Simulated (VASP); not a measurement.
## MgTe: lattice, stiffness and zone-centre modes

What lattice, stiffness and vibrations does MgTe have at one level of theory? The starting structure is a computed structure from the Materials Project. All runs use LDA.

Main program and level: VASP 6.6.1; Kohn-Sham DFT with plane waves and PAW; LDA.

## 1. The starting structure

Symmetry: Fm-3m, No. 225, cubic system. Conventional cell: a = 5.945 Å, b = 5.945 Å, c = 5.945 Å, α = 90.00°, β = 90.00°, γ = 90.00°. Nearest to Te lie 6 Mg at 2.97 Å. Nearest to Mg lie 6 Te at 2.97 Å. Farther neighbours and most contacts between anions are not listed.

Coordinates:

```xyz
2
Lattice="0.0000 2.9724 2.9724 2.9724 0.0000 2.9724 2.9724 2.9724 0.0000" Properties=species:S:1:pos:R:3 pbc="T T T"
Te    2.9724    2.9724    2.9724
Mg    0.0000    0.0000    0.0000
```

## 2. Relaxation

This run starts from the cell of an earlier relaxation, which isn't shown; the restart sets up the plane waves anew.

Contents of INCAR:

```
SYSTEM = MgTe
PREC = Accurate
ENCUT = 500
EDIFF = 1E-07
NELM = 100
ISMEAR = 0
SIGMA = 0.03
LREAL = .FALSE.
ALGO = Normal
GGA = CA
NBANDS = 10
LORBIT = 11
LWAVE = .FALSE.
LCHARG = .FALSE.
KPAR = 4
IBRION = 2
NSW = 50
ISIF = 3
EDIFFG = -0.002
```

Contents of POSCAR:

```
MgTe
1.0
    0.0000000000      2.9214811096      2.9214811096
    2.9214811096      0.0000000000      2.9214811096
    2.9214811096      2.9214811096      0.0000000000
Te Mg
1 1
Direct
    0.5000000000      0.5000000000      0.5000000000
    0.0000000000      0.0000000000      0.0000000000
```

Contents of KPOINTS:

```
Automatic mesh
0
Gamma
6 6 6
0 0 0
```

Potentials, in the order of the species: Te and Mg (LDA family, release 64).

Launch:

```bash
$ mpirun -np 4 vasp_std
```

The log of the run:

```text
[banner, memory and clock lines left out]
running    4 mpi-ranks, on    1 nodes
 distrk:  each k-point on    1 cores,    4 groups
 distr:  one band on    1 cores,    1 groups

 POSCAR found type information on POSCAR TeMg
 POSCAR found :  2 types and       2 ions
 LDA part: xc-table for (Slater(with rela. corr.)+CA(PZ))
 , standard interpolation
 POSCAR, INCAR and KPOINTS ok, starting setup
 FFT: planning ... GRIDC
 FFT: planning ... GRID_SOFT
 FFT: planning ... GRID
 WAVECAR not read
 entering main loop
       N       E                     dE             d eps       ncg     rms          rms(c)
DAV:   1     0.204712751574E+02    0.20471E+02   -0.32771E+03   320   0.617E+02
DAV:   2    -0.642949590302E+01   -0.26901E+02   -0.25982E+02   426   0.840E+01
DAV:   3    -0.753728602024E+01   -0.11078E+01   -0.11063E+01   362   0.199E+01
DAV:   4    -0.754943125219E+01   -0.12145E-01   -0.12145E-01   430   0.256E+00
DAV:   5    -0.754961958976E+01   -0.18834E-03   -0.18834E-03   370   0.253E-01    0.347E+00
DAV:   6    -0.736759907430E+01    0.18202E+00   -0.26537E-01   346   0.196E+00    0.228E+00
DAV:   7    -0.732389708433E+01    0.43702E-01   -0.17936E-01   362   0.165E+00    0.824E-01
DAV:   8    -0.732189784234E+01    0.19992E-02   -0.76820E-03   370   0.478E-01    0.241E-01
DAV:   9    -0.732184185396E+01    0.55988E-04   -0.34160E-04   364   0.113E-01    0.699E-02
DAV:  10    -0.732183821160E+01    0.36424E-05   -0.17918E-05   372   0.232E-02    0.322E-02
DAV:  11    -0.732183737894E+01    0.83267E-06   -0.49168E-06   376   0.995E-03    0.155E-02
DAV:  12    -0.732183730815E+01    0.70790E-07   -0.17903E-07   352   0.250E-03
   1 F= -.73218373E+01 E0= -.73218373E+01  d E =-.732184E+01
 curvature:   0.00 expect dE= 0.000E+00 dE for cont linesearch  0.000E+00
 trial: gam= 0.00000 g(F)=  0.539E-61 g(S)=  0.925E-06 ort = 0.000E+00 (trialstep = 0.100E+01)
 search vector abs. value=  0.925E-06
 reached required accuracy - stopping structural energy minimisation
```

The job ended after 1.8 s (4 MPI ranks of Intel Xeon 6975P-C (Granite Rapids), shared host; peak memory 0.54 GiB; 5.2 s of CPU time).

The logs omit lines about the potential files and the build; timing stands in the text.

OUTCAR, selected parts (step 2):

```text
ion  position               nearest neighbor table
   1  0.500  0.500  0.500-   2 2.92   2 2.92   2 2.92   2 2.92   2 2.92   2 2.92
   2  0.000  0.000  0.000-   1 2.92   1 2.92   1 2.92   1 2.92   1 2.92   1 2.92

  LATTYP: Found a face centered cubic cell.
 ALAT       =     5.8429622192

 Subroutine GETGRP returns: Found 48 space group operations
 (whereof 48 operations were pure point group operations)

The static configuration has the point symmetry O_h .

 Found     16 irreducible k-points:

   k-points           NKPTS =     16   k-points in BZ     NKDIM =     16   number of bands    NBANDS=     10

   dimension x,y,z NGX =    30 NGY =   30 NGZ =   30
   dimension x,y,z NGXF=    60 NGYF=   60 NGZF=   60

   ENCUT  =  500.0 eV  36.75 Ry    6.06 a.u.   7.53  7.53  7.53*2*pi/ulx,y,z

   NELECT =       8.0000    total number of electrons

 k-points in reciprocal lattice and weights: Automatic mesh
   0.00000000  0.00000000  0.00000000       0.005
   0.16666667  0.00000000  0.00000000       0.037
   0.33333333  0.00000000  0.00000000       0.037
   0.50000000  0.00000000  0.00000000       0.019
   0.16666667  0.16666667  0.00000000       0.028
   0.33333333  0.16666667  0.00000000       0.111
   0.50000000  0.16666667  0.00000000       0.111
  -0.33333333  0.16666667  0.00000000       0.111
  -0.16666667  0.16666667  0.00000000       0.056
[...]
-0.33333333  0.33333333  0.16666667       0.111
  -0.33333333  0.50000000  0.16666667       0.056

 average (electrostatic) potential at core
       1 -89.1886       2 -36.9168

 E-fermi :   5.0975

 k-point     1 :       0.0000    0.0000    0.0000
  band No.  band energies     occupation
      1      -6.8080      2.00000
      2       4.9494      2.00000
      3       4.9494      2.00000
      4       4.9494      2.00000
      5       7.3208      0.00000
      6      10.8924      0.00000
      7      10.8924      0.00000
      8      10.8924      0.00000
      9      13.2209      0.00000
    ...

 k-point     2 :       0.1667    0.0000    0.0000
  band No.  band energies     occupation
      1      -6.5624      2.00000
      2       3.0480      2.00000
      3       4.7819      2.00000
      4       4.7819      2.00000
      5       8.4088      0.00000
      6      10.9215      0.00000
      7      10.9215      0.00000
      8      10.9423      0.00000
      9      11.9404      0.00000
    ...

 k-point     3 :       0.3333    0.0000    0.0000
  band No.  band energies     occupation
      1      -5.9543      2.00000
      2       0.7858      2.00000
      3       4.5040      2.00000
      4       4.5040      2.00000
      5       8.2704      0.00000
      6       9.7815      0.00000
      7       9.7815      0.00000
      8      11.4690      0.00000
      9      13.4327      0.00000
    ...

  Total        0.0035747      0.0035747      0.0035747      0.0000000      0.0000000     -0.0000000
  in kB        0.1148451      0.1148451      0.1148451      0.0000000      0.0000000     -0.0000000
  external PRESSURE =       0.1148451 kB  Pullay stress =       0.0000000 kB

  energy-cutoff  :      500.00
  volume of cell :       49.87
      direct lattice vectors                 reciprocal lattice vectors
     0.000000000  2.921481110  2.921481110    -0.171146066  0.171146066  0.171146066
     2.921481110  0.000000000  2.921481110     0.171146066 -0.171146066  0.171146066
     2.921481110  2.921481110  0.000000000     0.171146066  0.171146066 -0.171146066

 POSITION                                       TOTAL-FORCE (eV/Angst)
 -----------------------------------------------------------------------------------
      2.92148      2.92148      2.92148        -0.000000     -0.000000     -0.000000
      0.00000      0.00000      0.00000         0.000000      0.000000      0.000000
 -----------------------------------------------------------------------------------
    total drift:                               -0.000000     -0.000000      0.000000

  FREE ENERGIE OF THE ION-ELECTRON SYSTEM (eV)
  ---------------------------------------------------
  free  energy   TOTEN  =        -7.3218373081 eV

  energy  without entropy=       -7.3218373081  energy(sigma->0) =       -7.32183731

 reached required accuracy - stopping structural energy minimisation

 total charge
# of ion       s       p       d       tot
------------------------------------------
    1        1.350   2.163   0.016   3.529
    2        0.157   0.125   0.029   0.310
--------------------------------------------------
tot          1.507   2.287   0.045   3.839

[... 3 further parts left out ...]
```

CONTCAR:

```
MgTe
   1.00000000000000
     0.0000000000000000    2.9214811096000002    2.9214811096000002
     2.9214811096000002    0.0000000000000000    2.9214811096000002
     2.9214811096000002    2.9214811096000002    0.0000000000000000
  Te              Mg
     1     1
Direct
     0.5000000000000000    0.5000000000000000    0.5000000000000000
     0.0000000000000000    0.0000000000000000    0.0000000000000000
```

The run keeps the 48 symmetry operations of its start, so it cannot find a distortion of lower symmetry.

The relaxed cell holds 24.935 Å³ an atom, with a = 5.843 Å (-1.7 % against the database cell). Pressures at 0.985 and 1.015 times this volume, from two more relaxations that aren't shown, give a bulk modulus of 53.9 GPa.

## 3. Elastic constants

Contents of INCAR:

```
SYSTEM = MgTe
PREC = Accurate
ENCUT = 700
EDIFF = 1E-08
NELM = 100
ISMEAR = 0
SIGMA = 0.03
LREAL = .FALSE.
ALGO = Normal
GGA = CA
NBANDS = 10
LORBIT = 11
LWAVE = .FALSE.
LCHARG = .FALSE.
KPAR = 4
IBRION = 6
NFREE = 2
POTIM = 0.015
ISIF = 3
NSW = 1
```

POSCAR is that of step 2.

Contents of KPOINTS:

```
Automatic mesh
0
Gamma
8 8 8
0 0 0
```

Launch:

```bash
$ mpirun -np 4 vasp_std
```

The log of the run:

```text
[... set-up lines as in an earlier step ...]
 entering main loop
       N       E                     dE             d eps       ncg     rms          rms(c)
DAV:   1     0.244898931092E+02    0.24490E+02   -0.37642E+03   580   0.792E+02
DAV:   2    -0.604462750935E+01   -0.30535E+02   -0.29668E+02   738   0.993E+01
DAV:   3    -0.754182037523E+01   -0.14972E+01   -0.14931E+01   734   0.234E+01
DAV:   4    -0.755596750173E+01   -0.14147E-01   -0.14146E-01   740   0.266E+00
[...]
DAV:  12    -0.733180622014E+01    0.74474E-07   -0.19112E-07   650   0.262E-03    0.729E-03
DAV:  13    -0.733180619859E+01    0.21552E-07   -0.72840E-08   664   0.114E-03    0.338E-04
DAV:  14    -0.733180619895E+01   -0.35988E-09   -0.16612E-09   372   0.272E-04
   1 F= -.73318062E+01 E0= -.73318062E+01  d E =-.192566E-13
[... from here on, the cycles between the ionic steps are left out ...]
   2 F= -.73280396E+01 E0= -.73280396E+01  d E =-.654727E-12
   3 F= -.73280337E+01 E0= -.73280337E+01  d E =-.874569E-14
   4 F= -.73280396E+01 E0= -.73280396E+01  d E =-.655612E-12
   5 F= -.73280337E+01 E0= -.73280337E+01  d E =-.874394E-14
   6 F= -.73280396E+01 E0= -.73280396E+01  d E =-.655603E-12
   7 F= -.73280337E+01 E0= -.73280337E+01  d E =-.874130E-14
   8 F= -.73306614E+01 E0= -.73306614E+01  d E =-.740511E-11
   9 F= -.73306614E+01 E0= -.73306614E+01  d E =-.721264E-11
  10 F= -.73306614E+01 E0= -.73306614E+01  d E =-.719243E-11
  11 F= -.73306614E+01 E0= -.73306614E+01  d E =-.720008E-11
  12 F= -.73306614E+01 E0= -.73306614E+01  d E =-.719219E-11
  13 F= -.73306614E+01 E0= -.73306614E+01  d E =-.720418E-11
  14 F= -.73315804E+01 E0= -.73315804E+01  d E =-.183951E-13
  15 F= -.73315804E+01 E0= -.73315804E+01  d E =-.183961E-13
  16 F= -.73315803E+01 E0= -.73315803E+01  d E =-.183920E-13
  17 F= -.73315803E+01 E0= -.73315803E+01  d E =-.183916E-13
 Finite differences progress:
  Degree of freedom:   8/  8
  Displacement:        2/  2
  Total:              16/ 16
```

It took 77 s on 4 MPI ranks; peak memory 1.4 GiB.

OUTCAR, selected parts (step 3):

```text
  Total       -0.0098203     -0.0150075     -0.0150075      0.0000000      0.0000000      0.0000000
  in kB       -0.3154986     -0.4821483     -0.4821483      0.0000000      0.0000000      0.0000000
  external PRESSURE =      -0.4265984 kB  Pullay stress =       0.0000000 kB

 POSITION                                       TOTAL-FORCE (eV/Angst)
 -----------------------------------------------------------------------------------
      2.92148      2.92148      2.92148        -0.030156      0.000000      0.000000
     -0.01500      0.00000      0.00000         0.030156      0.000000      0.000000
 -----------------------------------------------------------------------------------
    total drift:                               -0.000016      0.000000      0.000000

  FREE ENERGIE OF THE ION-ELECTRON SYSTEM (eV)
  ---------------------------------------------------
  free  energy   TOTEN  =        -7.3315803034 eV

  energy  without entropy=       -7.3315803034  energy(sigma->0) =       -7.33158030

[... 3 further parts left out ...]
[key lines of the parts left out:]
E-fermi :   5.0862
```

The last energy, forces and stress in OUTCAR belong to the last displaced cell, not to that of POSCAR.

The elastic tensor has C11 = 107.8, C12 = 27.0, C44 = 32.7 GPa; its Hill averages are a bulk modulus of 53.9 and a shear modulus of 35.6 GPa.

## 4. Modes of the relaxed cell

Contents of INCAR:

```
SYSTEM = MgTe
PREC = Accurate
ENCUT = 500
EDIFF = 1E-08
NELM = 100
ISMEAR = 0
SIGMA = 0.03
LREAL = .FALSE.
ALGO = Normal
GGA = CA
NBANDS = 10
LORBIT = 11
LWAVE = .FALSE.
LCHARG = .FALSE.
KPAR = 4
IBRION = 8
LEPSILON = .TRUE.
LPEAD = .TRUE.
ISIF = 2
```

POSCAR is that of step 3.

Contents of KPOINTS:

```
Automatic mesh
0
Gamma
12 12 12
0 0 0
```

Launch:

```bash
$ mpirun -np 4 vasp_std
```

The log of the run:

```text
[... set-up lines as in an earlier step ...]
 entering main loop
       N       E                     dE             d eps       ncg     rms          rms(c)
DAV:   1     0.195323214230E+02    0.19532E+02   -0.31086E+03  1448   0.598E+02
DAV:   2    -0.636165821128E+01   -0.25894E+02   -0.24828E+02  1840   0.864E+01
DAV:   3    -0.754578613204E+01   -0.11841E+01   -0.11816E+01  1822   0.204E+01
DAV:   4    -0.755663448553E+01   -0.10848E-01   -0.10848E-01  1808   0.232E+00
[...]
DAV:  12    -0.733314602917E+01    0.75011E-07   -0.18563E-07  1676   0.260E-03    0.753E-03
DAV:  13    -0.733314600563E+01    0.23545E-07   -0.79838E-08  1602   0.118E-03    0.481E-04
DAV:  14    -0.733314600603E+01   -0.40041E-09   -0.16799E-09   884   0.276E-04
   1 F= -.73331460E+01 E0= -.73331460E+01  d E =-.533745E-14
 Linear response reoptimize wavefunctions to high precision
DAV:   1    -0.733314600581E+01    0.21487E-09   -0.50128E-10  1000   0.129E-04
DAV:   2    -0.733314600585E+01   -0.41098E-10   -0.40918E-11   864   0.532E-05
 Linear response to external field (no local field effect), progress :
[...]
RMM:  11    -0.490651035990E-01    0.84973E-09    0.16663E-08  5354   0.123E-05    0.430E-06
 first order change of Fermi-energy   0.98302E-03
 force on displaced ion       1 direction 1 :  -2.010   0.000   0.000
 Born effective charge ion    1 direction 1 :  -2.650   0.000   0.000
 Linear response progress:
  Degree of freedom:   2/  2
       N       E                     dE             d eps       ncg     rms          rms(c)
RMM:   1    -0.218375244650E-02   -0.21838E-02   -0.64123E-04  6344   0.314E-01
RMM:   2    -0.207614311899E-02    0.10761E-03   -0.86225E-05  5143   0.589E-02    0.436E-02
RMM:   3    -0.206180171625E-02    0.14341E-04   -0.11438E-05  5275   0.171E-02    0.248E-02
RMM:   4    -0.206819044468E-02   -0.63887E-05   -0.87150E-06  5199   0.144E-02    0.349E-03
[...]
RMM:   8    -0.206068381992E-02   -0.51485E-07   -0.68712E-11  5681   0.307E-05    0.219E-05
RMM:   9    -0.206069494484E-02   -0.11125E-07   -0.63083E-11  5778   0.982E-06    0.284E-06
RMM:  10    -0.206069630472E-02   -0.13599E-08   -0.88625E-11  4794   0.370E-06    0.119E-06
 first order change of Fermi-energy  -0.93208E-04
 force on displaced ion       2 direction 1 :  -2.009   0.000   0.000
 Born effective charge ion    2 direction 1 :   2.648   0.000   0.000
 Born effective charges drift removed
 Linear response finished
```

Wall time 65 s (4 MPI ranks); peak memory 1.9 GiB; 4.2 min of CPU time.

Parts of OUTCAR (step 4):

```text
  Total       -0.0172609     -0.0172609     -0.0172609      0.0000000      0.0000000     -0.0000000
  in kB       -0.5545438     -0.5545438     -0.5545438      0.0000000      0.0000000     -0.0000000
  external PRESSURE =      -0.5545438 kB  Pullay stress =       0.0000000 kB

 POSITION                                       TOTAL-FORCE (eV/Angst)
 -----------------------------------------------------------------------------------
      2.92148      2.92148      2.92148         0.000000     -0.000000     -0.000000
      0.00000      0.00000      0.00000        -0.000000      0.000000      0.000000
 -----------------------------------------------------------------------------------
    total drift:                               -0.000000     -0.000000      0.000000

 MACROSCOPIC STATIC DIELECTRIC TENSOR (including local field effects in DFT)
 ------------------------------------------------------
           8.904835     0.000000     0.000000
          -0.000000     8.904835     0.000000
          -0.000000    -0.000000     8.904835
 ------------------------------------------------------

 MACROSCOPIC STATIC DIELECTRIC TENSOR IONIC CONTRIBUTION
 ------------------------------------------------------
          12.671515     0.000000     0.000000
           0.000000    12.671515     0.000000
           0.000000     0.000000    12.671515
 ------------------------------------------------------

[... 1 part as in an earlier step ...]

[... 1 further part left out ...]
```

The zone-centre modes at 24.935 Å³ an atom are T1u 163.6 cm⁻¹.

[end of part 1 of 2]

[Lines on the potential files, build, host, timing and source positions are cut from VASP's logs without a mark.]

[Logs are printed without paths, hosts, clocks, repeated set-up lines and the standing remarks that a program may print on its own settings, such as how far it seeks lower states.]

[Hosts, paths, dates, database ids (printed as entryN), source tags and the programs' standing remarks are cut or masked in the printed files.]
